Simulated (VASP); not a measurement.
# EuMg (P1) in VASP: single point with r2SCAN

Aim: the single point of EuMg with r2SCAN.

Program: VASP 6.6.1. These are calculated values, not measurements. Logs are shortened: lines on timing, memory, paths and dates and some standing lists are left out, and cuts for length are marked.

### 1 The cell of the first run

The typed cell holds 2 atoms: a = 4.041 Å, b = 4.041 Å, c = 4.041 Å, α = 90.00°, β = 90.00°, γ = 90.00°.

### 2 Single point, r2SCAN, collinear spin, ferromagnetic start

The input, POSCAR:

```
EuMg
1.0
    4.0413330000      0.0000000000      0.0000000000
    0.0000000000      4.0413330000      0.0000000000
    0.0000000000      0.0000000000      4.0413330000
Eu Mg
1 1
Direct
    0.4985323905      0.4984560262      0.4842493792
   -0.0076924126      0.0146818034      0.0211575890
```

The input, INCAR.step1:

```
ALGO     = Normal         # electronic algorithm
EDIFF    = 1E-5           # SCF threshold, eV
ENCUT    = 800            # plane-wave cutoff, eV
GGA      = PE             # functional
GGA_COMPAT= F            
ISMEAR   = -1             # smearing method
ISPIN    = 2              # spin polarisation
LASPH    = T              # aspherical terms in the spheres
LCHARG   = F              # write CHGCAR
LMAXMIX  = 6              # l up to which the mixer works
LREAL    = F              # projectors in reciprocal space
LWAVE    = T              # write WAVECAR
MAGMOM   = 7 0            # initial moments
NBANDS   = 20             # bands
NELM     = 200            # most SCF steps
PREC     = Accurate       # precision mode
SIGMA    = 0.1            # smearing width, eV
```

The input, INCAR.step2:

```
ALGO     = Normal         # electronic algorithm
EDIFF    = 1E-6           # SCF threshold, eV
ENCUT    = 800            # plane-wave cutoff, eV
GGA_COMPAT= F            
ISIF     = 2              # what is computed and relaxed
ISMEAR   = -1             # smearing method
ISPIN    = 2              # spin polarisation
ISTART   = 1            
LASPH    = T              # aspherical terms in the spheres
LCHARG   = T              # write CHGCAR
LELF     = T              # ELF
LMAXMIX  = 6              # l up to which the mixer works
LMIXTAU  = T            
LORBIT   = 11             # projections on sites
LREAL    = F              # projectors in reciprocal space
LVHAR    = T            
LWAVE    = F              # write WAVECAR
MAGMOM   = 7 0            # initial moments
METAGGA  = R2SCAN         # meta-GGA
NBANDS   = 20             # bands
NELM     = 200            # most SCF steps
PREC     = Accurate       # precision mode
SIGMA    = 0.1            # smearing width, eV
```

The input, KPOINTS:

```
k-points
0
Gamma
  5 5 5
```

Potentials or basis: VASP PAW PBE potentials, release 64 (Eu, Mg).

The run is started by

```console
$ cat potpaw_PBE.64/Eu/POTCAR potpaw_PBE.64/Mg/POTCAR > POTCAR
$ cp INCAR.step1 INCAR
$ mpirun -np 1 vasp_std > vasp.out
$ cp INCAR.step2 INCAR
$ mpirun -np 1 vasp_std > vasp.out
```

OUTCAR:

```text
EDIFF = 1E-6
   ENCUT = 800
   ISIF = 2
   ISMEAR = -1
   ISPIN = 2
   ISTART = 1
   LASPH = T
   LORBIT = 11
   LREAL = F
   METAGGA = R2SCAN
   NELM = 200
   PREC = Accurate

 ion  position               nearest neighbor table
   1  0.499  0.498  0.484-   2 3.36   2 3.39   2 3.44   2 3.47   2 3.54   2 3.57
   2  0.992  0.015  0.021-   1 3.36   1 3.39   1 3.44   1 3.47   1 3.54   1 3.57

  LATTYP: Found a simple cubic cell.
 ALAT       =     4.0413330000

  Lattice vectors:

 A1 = (   4.0413330000,   0.0000000000,   0.0000000000)
 A2 = (   0.0000000000,   4.0413330000,   0.0000000000)
 A3 = (   0.0000000000,   0.0000000000,   4.0413330000)

Analysis of symmetry for initial positions (statically):
=====================================================================
 Subroutine PRICEL returns:
 Original cell was already a primitive cell.

 Routine SETGRP: Setting up the symmetry group for a
 simple cubic supercell.

 Subroutine GETGRP returns: Found  1 space group operations
 (whereof  1 operations were pure point group operations)
 out of a pool of 48 trial point group operations.

The static configuration has the point symmetry C_1 .

Analysis of symmetry for dynamics (positions and initial velocities):
=====================================================================
 Subroutine PRICEL returns:
 Original cell was already a primitive cell.

 Routine SETGRP: Setting up the symmetry group for a
 simple cubic supercell.

 Subroutine GETGRP returns: Found  1 space group operations
 (whereof  1 operations were pure point group operations)
 out of a pool of 48 trial point group operations.

The dynamic configuration has the point symmetry C_1 .

Analysis of structural, dynamic, and magnetic symmetry:
=====================================================================
 Subroutine PRICEL returns:
 Original cell was already a primitive cell.

 Routine SETGRP: Setting up the symmetry group for a
 simple cubic supercell.

 Subroutine GETGRP returns: Found  1 space group operations
 (whereof  1 operations were pure point group operations)
 out of a pool of 48 trial point group operations.

The overall configuration has the point symmetry C_1 .

 Subroutine INISYM returns: Found  1 space group operations
 (whereof  1 operations are pure point group operations),
 and found     1 'primitive' translations

----------------------------------------------------------------------------------------

                                     Primitive cell

  volume of cell :      66.0046

  direct lattice vectors                    reciprocal lattice vectors
     4.041333000  0.000000000  0.000000000     0.247443108  0.000000000  0.000000000
     0.000000000  4.041333000  0.000000000     0.000000000  0.247443108  0.000000000
     0.000000000  0.000000000  4.041333000     0.000000000  0.000000000  0.247443108

  length of vectors
     4.041333000  4.041333000  4.041333000     0.247443108  0.247443108  0.247443108

  position of ions in fractional coordinates (direct lattice)
     0.498532391  0.498456026  0.484249379
     0.992307587  0.014681803  0.021157589

  ion indices of the primitive-cell ions
   primitive index   ion index
                 1           1
                 2           2

----------------------------------------------------------------------------------------

 KPOINTS: k-points

Automatic generation of k-mesh.
 Grid dimensions read from file:
 generate k-points for:    5    5    5

 Generating k-lattice:

  Cartesian coordinates                     Fractional coordinates (reciprocal lattice)
     0.049488622  0.000000000  0.000000000     0.200000000  0.000000000  0.000000000
     0.000000000  0.049488622  0.000000000     0.000000000  0.200000000  0.000000000
     0.000000000  0.000000000  0.049488622     0.000000000  0.000000000  0.200000000

  Length of vectors
     0.049488622  0.049488622  0.049488622

  Shift w.r.t. Gamma in fractional coordinates (k-lattice)
     0.000000000  0.000000000  0.000000000

 Subroutine IBZKPT returns following result:
 ===========================================

 Found     63 irreducible k-points:

 Following reciprocal coordinates:
            Coordinates               Weight
  0.000000  0.000000  0.000000      1.000000
  0.200000  0.000000  0.000000      2.000000
  0.000000  0.200000  0.000000      2.000000
  0.000000  0.000000  0.200000      2.000000
  0.400000  0.000000  0.000000      2.000000
  0.000000  0.400000  0.000000      2.000000
[... 16 lines left out ...]
  0.000000 -0.200000  0.400000      2.000000
  0.400000 -0.200000  0.000000      2.000000
 [... further k-points ...]
   k-points           NKPTS =     63   k-points in BZ     NKDIM =     63   number of bands    NBANDS=     20
   number of dos      NEDOS =    301   number of ions     NIONS =      2
   total plane-waves  NPLWV =  64000
   dimension x,y,z NGX =    40 NGY =   40 NGZ =   40
   dimension x,y,z NGXF=    80 NGYF=   80 NGZF=   80
   ions per type =               1   1
   NGX,Y,Z   is equivalent  to a cutoff of  16.45, 16.45, 16.45 a.u.
   NGXF,Y,Z  is equivalent  to a cutoff of  32.91, 32.91, 32.91 a.u.
 SYSTEM =  unknown system
   PREC   = accura    normal or accurate (medium, high low for compatibility)
   ISTART =      1    job   : 0-new  1-cont  2-samecut
   ICHARG =      0    charge: 1-file 2-atom 10-const
   ISPIN  =      2    spin polarized calculation?
   LNONCOLLINEAR =      F non collinear calculations
   LSORBIT =      F    spin-orbit coupling
   LASPH  =      T    aspherical Exc in radial PAW
   ENCUT  =  800.0 eV  58.80 Ry    7.67 a.u.   9.32  9.32  9.32*2*pi/ulx,y,z
   NELM   =    200;   NELMIN=  2; NELMDL=  0     # of ELM steps
   EDIFF  = 0.1E-05   stopping-criterion for ELM
   LREAL  =      F    real-space projection
   EDIFFG = 0.1E-04   stopping-criterion for IOM
   NSW    =      0    number of steps for IOM
   IBRION =     -1    ionic relax: 0-MD 1-quasi-New 2-CG
   NFREE  =      0    steps in history (QN), initial steepest desc. (CG)
   ISIF   =      2    stress and relaxation
   ISYM   =      2    0-nonsym 1-usesym 2-fastsym
   POTIM  = 0.5000    time-step for ionic-motion
   TEBEG  =    0.0;   TEEND  =   0.0 temperature during run
   PSTRESS=    0.0 pullay stress
   NELECT =      19.0000    total number of electrons
   NUPDOWN=      -1.0000    fix difference up-down
   EMIN   =  10.00;   EMAX   =-10.00  energy-range for DOS
   EFERMI =   0.00;   METHOD = LEGACY
   ISMEAR =    -1;   SIGMA  =   0.10  broadening in eV -4-tet -1-fermi 0-gaus
   EFERMI_NEDOS =   21; number of points for ismear=-14 and -15
   IALGO  =     38    algorithm
   IMIX   =      4    mixing-type and parameters
     AMIX     =   0.40;   BMIX     =  1.00
     AMIX_MAG =   1.60;   BMIX_MAG =  1.00
  volume/ion in A,a.u.               =      33.00       222.71
  Fermi-wavevector in a.u.,A,eV,Ry     =   1.080940  2.042679 15.897459  1.168430
  Thomas-Fermi vector in A             =   2.216943
   LORBIT       =     11    0 simple, 1 ext, 2 COOP (PROOUT), +10 PAW based schemes
   METAGGA = R2SCAN    functional components
   LHFCALC =     F    Hartree Fock is set to
   AEXX    =    0.0000 exact exchange contribution
   IVDW    =     0    specifies the selected vdW correction
   LEPSILON=     F    determine dielectric tensor
   LRPA    =     F    only Hartree local field effects (RPA)
 spin polarized calculation
  energy-cutoff  :      800.00
  volume of cell :       66.00
 maximum number of plane-waves:      3407
 NGX is ok and might be reduce to    40
   NGX = 19   NGY = 19   NGZ = 19

 number of electron      19.0000000 magnetization       7.2874914

 Free energy of the ion-electron system (eV)
  ---------------------------------------------------
  ext. energy  EPLUGINS =         0.00000000
  ---------------------------------------------------
  free energy    TOTEN  =       -44.03185277 eV

  energy without entropy =      -43.93458824  energy(sigma->0) =      -43.98322050

 E-fermi :   2.0375     XC(G=0):  -9.1762

 val. band max:        1.8846201344   @ k =  -0.4000   0.4000   0.2000
 cond. band min:       2.0411075430   @ k =   0.2000   0.2000   0.0000
 fundamental gap:      0.1564874086
 Fermi energy:         2.0375393345

 spin component 1

 k-point     1 :       0.0000    0.0000    0.0000
  band No.  band energies     occupation
      1     -40.9481      1.00000
      2     -19.0248      1.00000
      3     -19.0221      1.00000
      4     -19.0211      1.00000
      5      -3.5156      1.00000
      6       1.5041      0.99520
[... 12 lines left out ...]
     19       6.4749      0.00000
     20       6.4955      0.00000
[... 507 lines left out ...]
 k-point    24 :       0.4000   -0.2000    0.0000
  band No.  band energies     occupation
      1     -40.9391      1.00000
      2     -19.1793      1.00000
      3     -19.0685      1.00000
      4     -19.0026      1.00000
      5      -1.3807      1.00000
      6       0.3485      1.00000
[... 12 lines left out ...]
     19       7.8460      0.00000
     20       8.9657      0.00000

 [... further k-points ...]

 spin component 2

 k-point     1 :       0.0000    0.0000    0.0000
  band No.  band energies     occupation
      1     -37.2626      1.00000
      2     -16.4235      1.00000
      3     -16.4204      1.00000
      4     -16.4192      1.00000
      5      -2.9986      1.00000
      6       3.1243      0.00002
[... 12 lines left out ...]
     19       8.5915      0.00000
     20       8.5933      0.00000
[... 507 lines left out ...]
 k-point    24 :       0.4000   -0.2000    0.0000
  band No.  band energies     occupation
      1     -37.2502      1.00000
      2     -16.6261      1.00000
      3     -16.4794      1.00000
      4     -16.3930      1.00000
      5      -0.8831      1.00000
      6       1.0403      0.99995
[... 12 lines left out ...]
     19       9.3033      0.00000
     20      10.1861      0.00000

 [... further k-points ...]
[... 5 lines left out ...]
  --------------------------------------------------------------------------------------
  -------------------------------------------------------------------------------------
  Total       -0.0858190     -0.0998001     -0.1663127     -0.0098476      0.0566545     -0.0218042
  in kB       -2.0831470     -2.4225224     -4.0370298     -0.2390387      1.3752167     -0.5292683
  external PRESSURE =      -2.8475664 kB  Pullay stress =       0.0000000 kB

 VOLUME and BASIS-vectors are now :
 -----------------------------------------------------------------------------
  energy-cutoff  :      800.00
  volume of cell :       66.00
      direct lattice vectors                 reciprocal lattice vectors
     4.041333000  0.000000000  0.000000000     0.247443108  0.000000000  0.000000000
     0.000000000  4.041333000  0.000000000     0.000000000  0.247443108  0.000000000
     0.000000000  0.000000000  4.041333000     0.000000000  0.000000000  0.247443108

 POSITION                                       TOTAL-FORCE (eV/Angst)
 -----------------------------------------------------------------------------------
      2.01474      2.01443      1.95701        -0.064568      0.167279      0.371631
      4.01025      0.05933      0.08550         0.064568     -0.167279     -0.371631
 -----------------------------------------------------------------------------------
    total drift:                               -0.000111     -0.000092      0.000102

  FREE ENERGIE OF THE ION-ELECTRON SYSTEM (eV)
  ---------------------------------------------------
  free  energy   TOTEN  =       -44.0318527659 eV

  energy  without entropy=      -43.9345882389  energy(sigma->0) =      -43.98322050

 total charge

# of ion       s       p       d       f       tot
--------------------------------------------------
    1        2.069   5.772   0.292   6.644  14.778
    2        0.231   0.111   0.005   0.000   0.346
--------------------------------------------------
tot          2.300   5.883   0.297   6.644  15.124

 magnetization (x)

# of ion       s       p       d       f       tot
--------------------------------------------------
    1       -0.013  -0.172   0.105   6.639   6.559
    2       -0.014   0.011   0.002   0.000  -0.002
--------------------------------------------------
tot         -0.027  -0.161   0.107   6.639   6.558
```

Run time: 43 min. Hardware: 1 thread of AMD EPYC 7R13, shared host; peak memory 0.5 GiB.

What came out:

```yaml
Free_energy: -44.0319 eV
Pressure: -0.3 GPa
Largest_force: 0.413 eV/Å
Net_moment: 7.29 μB per cell
Site_moments: Eu +6.56; Mg -0.00 μB
Valence_electrons_inside_the_program's_atomic_spheres: Eu 14.78; Mg 0.35
```

Forces on the atoms (eV/Å):
```
Eu  -0.065  0.167  0.372
Mg   0.065 -0.167 -0.372
```

Stress tensor (GPa, compression positive):
```
-0.21 -0.02 -0.05
-0.02 -0.24  0.14
-0.05  0.14 -0.40
```

Levels at points of the mesh, in eV from the Fermi level:
Spin up:
| k point | band 10 | band 11 | band 12 | band 13 | band 14 | band 15 | band 16 | band 17 |
| --- | --- | --- | --- | --- | --- | --- | --- | --- |
| (0.00, 0.00, 0.00) | -0.46 | -0.46 | -0.45 | 0.05 | 0.05 | 3.99 | 4.02 | 4.09 |
Spin down:
```csv
k point,band 4,band 5,band 6,band 7,band 8,band 9
"(0.00, 0.00, 0.00)",-18.46,-5.04,1.09,1.10,4.21,4.22
```

Caveat: the PAW data sets were made with another functional, which shifts forces and pressure a little; spin-orbit coupling is left out, which moves the levels of the heavy elements; semilocal functionals describe open f shells poorly, which spoils levels, moments and volumes. The state reached can hang on the start; a lower one may exist.
